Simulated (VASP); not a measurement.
# Which magnetic order does MnSb take?, part 5 of 5

Is MnSb a ferromagnet or an antiferromagnet at this level? The start is a cell from a database of measured crystal structures.

VASP 6.6.1, plane waves and PAW; the level of theory is named at each step.

Still holding for the runs below: The magnetic state follows from one typed start and may not be the lowest. The k-mesh is coarse for a metal. A U on the itinerant d states of such a compound is hard to justify; it moves the bands at the Fermi level and favours large moments.

So far, largest spin moment in the PAW sphere (μB): step 2 (relax in the ferromagnetic state, LDA, DFT+U) 3.59; step 4 (magnetic order, start order AFM 1, signs +-) 3.54. The relaxed cell has a = 4.035, c = 5.634 Å (conventional setting).

The database entry behind the starting cell differs from later determinations by our own check (a about 0.5 % long), so it need not match the best structure at ambient conditions.

### Step 7. Magnetic order, other settings: BMIX = 0.5 and k = [4, 4, 2]

This step: LDA, DFT+U (Mn d 2 eV), spin-polarised, from parallel moments; plane waves and PAW (Sb, Mn) (VASP 6.6.1).

The run is repeated with some settings moved, to see what they change.

The input, INCAR:

```
SYSTEM = MnSb
PREC = Accurate
ENCUT = 350
EDIFF = 1E-05
NELM = 120
ISMEAR = 0
SIGMA = 0.05
LREAL = .FALSE.
ALGO = Fast
GGA = CA
NBANDS = 25
ISPIN = 2
MAGMOM = 0 0 4 4
LDAU = .TRUE.
LDAUTYPE = 2
LDAUL = -1 2
LDAUU = 0 2
LDAUJ = 0 0
LDAUPRINT = 1
LASPH = .TRUE.
LMAXMIX = 4
LORBIT = 11
LWAVE = .FALSE.
LCHARG = .FALSE.
BMIX = 0.5
NELMDL = -8
```

The input, POSCAR:

```
MnSb
1.0
    4.0345557885      0.0000000000      0.0000000000
   -2.0172778942      3.4940278058      0.0000000000
    0.0000000000      0.0000000000      5.6339464125
Sb Mn
2 2
Direct
    0.6666666667      0.3333333333      0.7500000000
    0.3333333333      0.6666666667      0.2500000000
    0.0000000000      0.0000000000      0.5000000000
    0.0000000000      0.0000000000      0.0000000000
```

The input, KPOINTS:

```
Automatic mesh
0
Gamma
4 4 2
0 0 0
```

The projector-augmented-wave data sets are Sb and Mn (LDA family, release 64).

On the command line:

```console
> mpirun -np 1 vasp_std
```

The log of the run:

```text
[... set-up lines as in an earlier step ...]
 entering main loop
       N       E                     dE             d eps       ncg     rms          rms(c)
DAV:   1     0.129289923820E+03    0.12929E+03   -0.67092E+03   816   0.684E+02
DAV:   2    -0.196651891711E+02   -0.14896E+03   -0.13498E+03   800   0.200E+02
DAV:   3    -0.275246756993E+02   -0.78595E+01   -0.74728E+01  1128   0.589E+01
DAV:   4    -0.277918627729E+02   -0.26719E+00   -0.26651E+00  1092   0.990E+00
DAV:   5    -0.278035967432E+02   -0.11734E-01   -0.11733E-01  1186   0.213E+00
DAV:   6    -0.278036733831E+02   -0.76640E-04   -0.76638E-04  1084   0.188E-01
DAV:   7    -0.278036747716E+02   -0.13886E-05   -0.13882E-05   872   0.310E-02
DAV:   8    -0.278036749326E+02   -0.16092E-06   -0.16124E-06   696   0.105E-02    0.139E+01
RMM:   9    -0.296268056036E+02   -0.18231E+01   -0.19734E+01   868   0.492E+01    0.250E+01
RMM:  10    -0.261032520508E+02    0.35236E+01   -0.40963E+00   803   0.264E+01    0.591E+00
RMM:  11    -0.260939354747E+02    0.93166E-02   -0.18837E-01   839   0.420E+00    0.224E+00
RMM:  12    -0.260910081339E+02    0.29273E-02   -0.12429E-01  1006   0.183E+00    0.148E+00
RMM:  13    -0.260936397351E+02   -0.26316E-02   -0.23566E-02  1071   0.872E-01    0.992E-01
RMM:  14    -0.260924772356E+02    0.11625E-02   -0.45424E-03  1083   0.350E-01    0.813E-01
RMM:  15    -0.260912427530E+02    0.12345E-02   -0.30142E-03   966   0.389E-01    0.344E-01
RMM:  16    -0.260913401308E+02   -0.97378E-04   -0.77330E-04  1030   0.174E-01    0.117E-01
RMM:  17    -0.260913871261E+02   -0.46995E-04   -0.13553E-04   951   0.840E-02    0.520E-02
RMM:  18    -0.260913895748E+02   -0.24488E-05   -0.44478E-05   769   0.417E-02
   1 F= -.26091390E+02 E0= -.26086424E+02  d E =-.993151E-02  mag=     6.6671
```

Run time: 25 s. Hardware: 1 MPI rank of Intel Xeon Platinum 8488C (Sapphire Rapids), shared host; peak memory 0.16 GiB.

Parts of OUTCAR (step 7):

```text
   k-points           NKPTS =      8   k-points in BZ     NKDIM =      8   number of bands    NBANDS=     25

   NELECT =      24.0000    total number of electrons

atom =   3  type =  2  l = 2

 onsite density matrix

spin component  1

  0.8614  0.0000 -0.0000 -0.0355  0.0000
  0.0000  0.8372  0.0000  0.0000 -0.0355
 -0.0000  0.0000  0.8568  0.0000 -0.0000
 -0.0355  0.0000  0.0000  0.8372 -0.0000
  0.0000 -0.0355 -0.0000 -0.0000  0.8614

spin component  2

  0.1327 -0.0000 -0.0000  0.0616 -0.0000
 -0.0000  0.1759 -0.0000  0.0000  0.0616
 -0.0000 -0.0000  0.2305 -0.0000 -0.0000
  0.0616  0.0000 -0.0000  0.1759  0.0000
 -0.0000  0.0616 -0.0000  0.0000  0.1327

 occupancies and eigenvectors

  o =  0.0890  v =  0.0000  0.0000  0.0000  0.0000  0.0000 -0.4204 -0.4957 -0.0000  0.2982  0.6990      0.0000  0.0000  0.0000  0.0000  0.0000  0.0000  0.0000  0.0000  0.0000  0.0000
  o =  0.0890  v =  0.0000  0.0000  0.0000  0.0000  0.0000  0.6990 -0.2982  0.0000 -0.4957  0.4204      0.0000  0.0000  0.0000  0.0000  0.0000  0.0000  0.0000  0.0000  0.0000  0.0000
  o =  0.2196  v =  0.0000  0.0000  0.0000  0.0000  0.0000  0.2981 -0.6991  0.0000  0.4203 -0.4958      0.0000  0.0000  0.0000  0.0000  0.0000  0.0000  0.0000  0.0000  0.0000  0.0000
  o =  0.2196  v =  0.0000  0.0000  0.0000  0.0000  0.0000 -0.4958 -0.4203 -0.0000 -0.6991 -0.2981      0.0000  0.0000  0.0000  0.0000  0.0000  0.0000  0.0000  0.0000  0.0000  0.0000
  o =  0.2305  v =  0.0000  0.0000  0.0000  0.0000  0.0000 -0.0000 -0.0000  1.0000 -0.0000 -0.0000      0.0000  0.0000  0.0000  0.0000  0.0000  0.0000  0.0000  0.0000  0.0000  0.0000
  o =  0.8118  v = -0.2997  0.6971 -0.0000 -0.4191  0.4986  0.0000  0.0000  0.0000  0.0000  0.0000      0.0000  0.0000  0.0000  0.0000  0.0000  0.0000  0.0000  0.0000  0.0000  0.0000
  o =  0.8118  v =  0.4986  0.4191  0.0000  0.6971  0.2997  0.0000  0.0000  0.0000  0.0000  0.0000      0.0000  0.0000  0.0000  0.0000  0.0000  0.0000  0.0000  0.0000  0.0000  0.0000
  o =  0.8568  v =  0.0000 -0.0000  1.0000 -0.0000  0.0000  0.0000  0.0000  0.0000  0.0000  0.0000      0.0000  0.0000  0.0000  0.0000  0.0000  0.0000  0.0000  0.0000  0.0000  0.0000
  o =  0.8868  v = -0.4191 -0.4986  0.0000  0.2997  0.6971  0.0000  0.0000  0.0000  0.0000  0.0000      0.0000  0.0000  0.0000  0.0000  0.0000  0.0000  0.0000  0.0000  0.0000  0.0000
  o =  0.8868  v =  0.6971 -0.2997 -0.0000 -0.4986  0.4191  0.0000  0.0000  0.0000  0.0000  0.0000      0.0000  0.0000  0.0000  0.0000  0.0000  0.0000  0.0000  0.0000  0.0000  0.0000

atom =   4  type =  2  l = 2

 onsite density matrix

spin component  1

  0.8614 -0.0000 -0.0000  0.0355  0.0000
 -0.0000  0.8372 -0.0000  0.0000  0.0355
 -0.0000 -0.0000  0.8568 -0.0000 -0.0000
  0.0355  0.0000 -0.0000  0.8372  0.0000
  0.0000  0.0355 -0.0000  0.0000  0.8614

spin component  2

  0.1327  0.0000 -0.0000 -0.0616 -0.0000
  0.0000  0.1759  0.0000  0.0000 -0.0616
 -0.0000  0.0000  0.2305  0.0000 -0.0000
 -0.0616  0.0000  0.0000  0.1759 -0.0000
 -0.0000 -0.0616 -0.0000 -0.0000  0.1327

 occupancies and eigenvectors

  o =  0.0890  v =  0.0000  0.0000  0.0000  0.0000  0.0000 -0.4206  0.4956 -0.0000 -0.2983  0.6989      0.0000  0.0000  0.0000  0.0000  0.0000  0.0000  0.0000  0.0000  0.0000  0.0000
  o =  0.0890  v =  0.0000  0.0000  0.0000  0.0000  0.0000  0.6989  0.2983  0.0000  0.4956  0.4206      0.0000  0.0000  0.0000  0.0000  0.0000  0.0000  0.0000  0.0000  0.0000  0.0000
  o =  0.2196  v =  0.0000  0.0000  0.0000  0.0000  0.0000  0.2981  0.6991  0.0000 -0.4203 -0.4957      0.0000  0.0000  0.0000  0.0000  0.0000  0.0000  0.0000  0.0000  0.0000  0.0000
  o =  0.2196  v =  0.0000  0.0000  0.0000  0.0000  0.0000 -0.4957  0.4203 -0.0000  0.6991 -0.2981      0.0000  0.0000  0.0000  0.0000  0.0000  0.0000  0.0000  0.0000  0.0000  0.0000
  o =  0.2305  v =  0.0000  0.0000  0.0000  0.0000  0.0000 -0.0000  0.0000  1.0000  0.0000 -0.0000      0.0000  0.0000  0.0000  0.0000  0.0000  0.0000  0.0000  0.0000  0.0000  0.0000
  o =  0.8118  v = -0.2997 -0.6971 -0.0000  0.4191  0.4986  0.0000  0.0000  0.0000  0.0000  0.0000      0.0000  0.0000  0.0000  0.0000  0.0000  0.0000  0.0000  0.0000  0.0000  0.0000
  o =  0.8118  v =  0.4986 -0.4191  0.0000 -0.6971  0.2997  0.0000  0.0000  0.0000  0.0000  0.0000      0.0000  0.0000  0.0000  0.0000  0.0000  0.0000  0.0000  0.0000  0.0000  0.0000
  o =  0.8568  v =  0.0000  0.0000  1.0000  0.0000  0.0000  0.0000  0.0000  0.0000  0.0000  0.0000      0.0000  0.0000  0.0000  0.0000  0.0000  0.0000  0.0000  0.0000  0.0000  0.0000
  o =  0.8868  v = -0.4191  0.4986  0.0000 -0.2997  0.6971  0.0000  0.0000  0.0000  0.0000  0.0000      0.0000  0.0000  0.0000  0.0000  0.0000  0.0000  0.0000  0.0000  0.0000  0.0000
  o =  0.8868  v =  0.6971  0.2997 -0.0000  0.4986  0.4191  0.0000  0.0000  0.0000  0.0000  0.0000      0.0000  0.0000  0.0000  0.0000  0.0000  0.0000  0.0000  0.0000  0.0000  0.0000

 E-fermi :   8.0242

 spin component 1
 k-point     1 :       0.0000    0.0000    0.0000
  band No.  band energies     occupation
    ...
      9       4.3747      1.00000
     10       4.3747      1.00000
     11       5.1945      1.00000
     12       5.1945      1.00000
     13       6.6792      1.00000
     14       8.1916      0.00000
     15       8.1916      0.00000
     16       9.9439      0.00000
     17       9.9439      0.00000
     18      10.4467      0.00000
    ...

 k-point     2 :       0.2500    0.0000    0.0000
  band No.  band energies     occupation
    ...
     12       5.1918      1.00000
     13       5.4626      1.00000
     14       6.4469      1.00000
     15       6.6279      1.00000
     16       7.9841      0.87163
     17       9.6626      0.00000
     18      10.6361      0.00000
     19      11.6197      0.00000
     20      13.0392      0.00000
     21      13.2032      0.00000
    ...

  Total       -0.5674931     -0.5674931     -1.8309871     -0.0000000      0.0000000     -0.0000000
  in kB      -11.4481790    -11.4481790    -36.9369529     -0.0000000      0.0000000     -0.0000000
  external PRESSURE =     -19.9444369 kB  Pullay stress =       0.0000000 kB

 POSITION                                       TOTAL-FORCE (eV/Angst)
 -----------------------------------------------------------------------------------
      2.01728      1.16468      4.22546        -0.000000      0.000000      0.000000
     -0.00000      2.32935      1.40849         0.000000     -0.000000      0.000000
      0.00000      0.00000      2.81697         0.000000     -0.000000      0.000000
      0.00000      0.00000      0.00000         0.000000     -0.000000      0.000000
 -----------------------------------------------------------------------------------
    total drift:                                0.000000     -0.000000      0.000000

  FREE ENERGIE OF THE ION-ELECTRON SYSTEM (eV)
  ---------------------------------------------------
  free  energy   TOTEN  =       -26.0913895748 eV

  energy  without entropy=      -26.0814580677  energy(sigma->0) =      -26.08642382

 magnetization (x)
# of ion       s       p       d       tot
------------------------------------------
    1        0.007  -0.160   0.005  -0.148
    2        0.007  -0.160   0.005  -0.148
    3        0.025   0.020   3.399   3.445
    4        0.025   0.020   3.399   3.445
--------------------------------------------------
tot          0.065  -0.280   6.808   6.593

[... 7 parts as in an earlier step ...]

[... 14 further parts left out ...]
```

The mesh holds 8 irreducible points against 10. BMIX and NELMDL act on the way to self-consistency or on speed; a fully converged result doesn't depend on them, though slow mixing can meet EDIFF with the stress still off.

Numbers from this step:

```
electronic cycles                                 : 18
free energy (TOTEN)                               : -26.09 eV
energy at zero smearing                           : -26.09 eV
Fermi energy                                      : 8.024 eV
moment of the cell, from the last line of the log : 6.667 μB
```

Spin moment in the PAW sphere by atom:

```
atom  spin moment in the PAW sphere (μB)
 Sb1                               -0.15
 Sb2                               -0.15
 Mn3                                3.44
 Mn4                                3.44
```

Settings moved on purpose: BMIX = 0.5, NELMDL = -8 and a k-mesh of 4×4×2 in place of 5×5×3.

Against the run that it repeats, EDIFF, NBANDS, ALGO and AMIX also differ.

Side by side:

```
                                              quantity  this run  the run it repeats  difference
                          energy at zero smearing (eV)   -26.086             -26.291       0.204
                              free energy (TOTEN) (eV)   -26.091             -26.292       0.201
                                     Fermi energy (eV)    8.0242               7.628       0.396
moment of the cell, from the last line of the log (μB)    6.6671              7.0931      -0.426
                                     electronic cycles        18                  16           2
```

One result that differs is the moment of the cell, from the last line of the log, 6.67 μB against 7.09 μB.

The total energy moves by 51.0 meV an atom.

### Step 8. Outcome

```json
{
 "mean moment in the lowest run": "3.59 μB",
 "constant fitted for the nearest pairs": "55.2 meV"
}
```

The lowest run started as fm and holds 3.59 μB on average over the atoms that were given a moment; the next state, from afm 1, lies 110.3 meV a magnetic atom higher. It ends with the signs ++ and a net moment of 7.09 μB a cell: the moments given at the start all parallel. The fit has as many unknowns as energies, so it is exact by construction; shells that turn over together are lumped into one constant, and others are left out. On this k mesh the moments and energy differences of a metal are not converged, and no denser mesh was tried, so the order found is tentative. No other collinear orders were tried, and their comparison leaves spin-orbit coupling out.

[Lines on the potential files, build, host, timing and source positions are cut from VASP's logs without a mark.]

[Logs are printed without paths, hosts, clocks, repeated set-up lines and the standing remarks that a program may print on its own settings, such as how far it seeks lower states.]

[Hosts, paths, dates, database ids (printed as entryN), source tags and the programs' standing remarks are cut or masked in the printed files.]

[In band tables of VASP the shares of atoms and orbitals are scaled to a sum of 1 inside the atoms' spheres.]

[Runs that stopped without an error message from VASP are left out.]
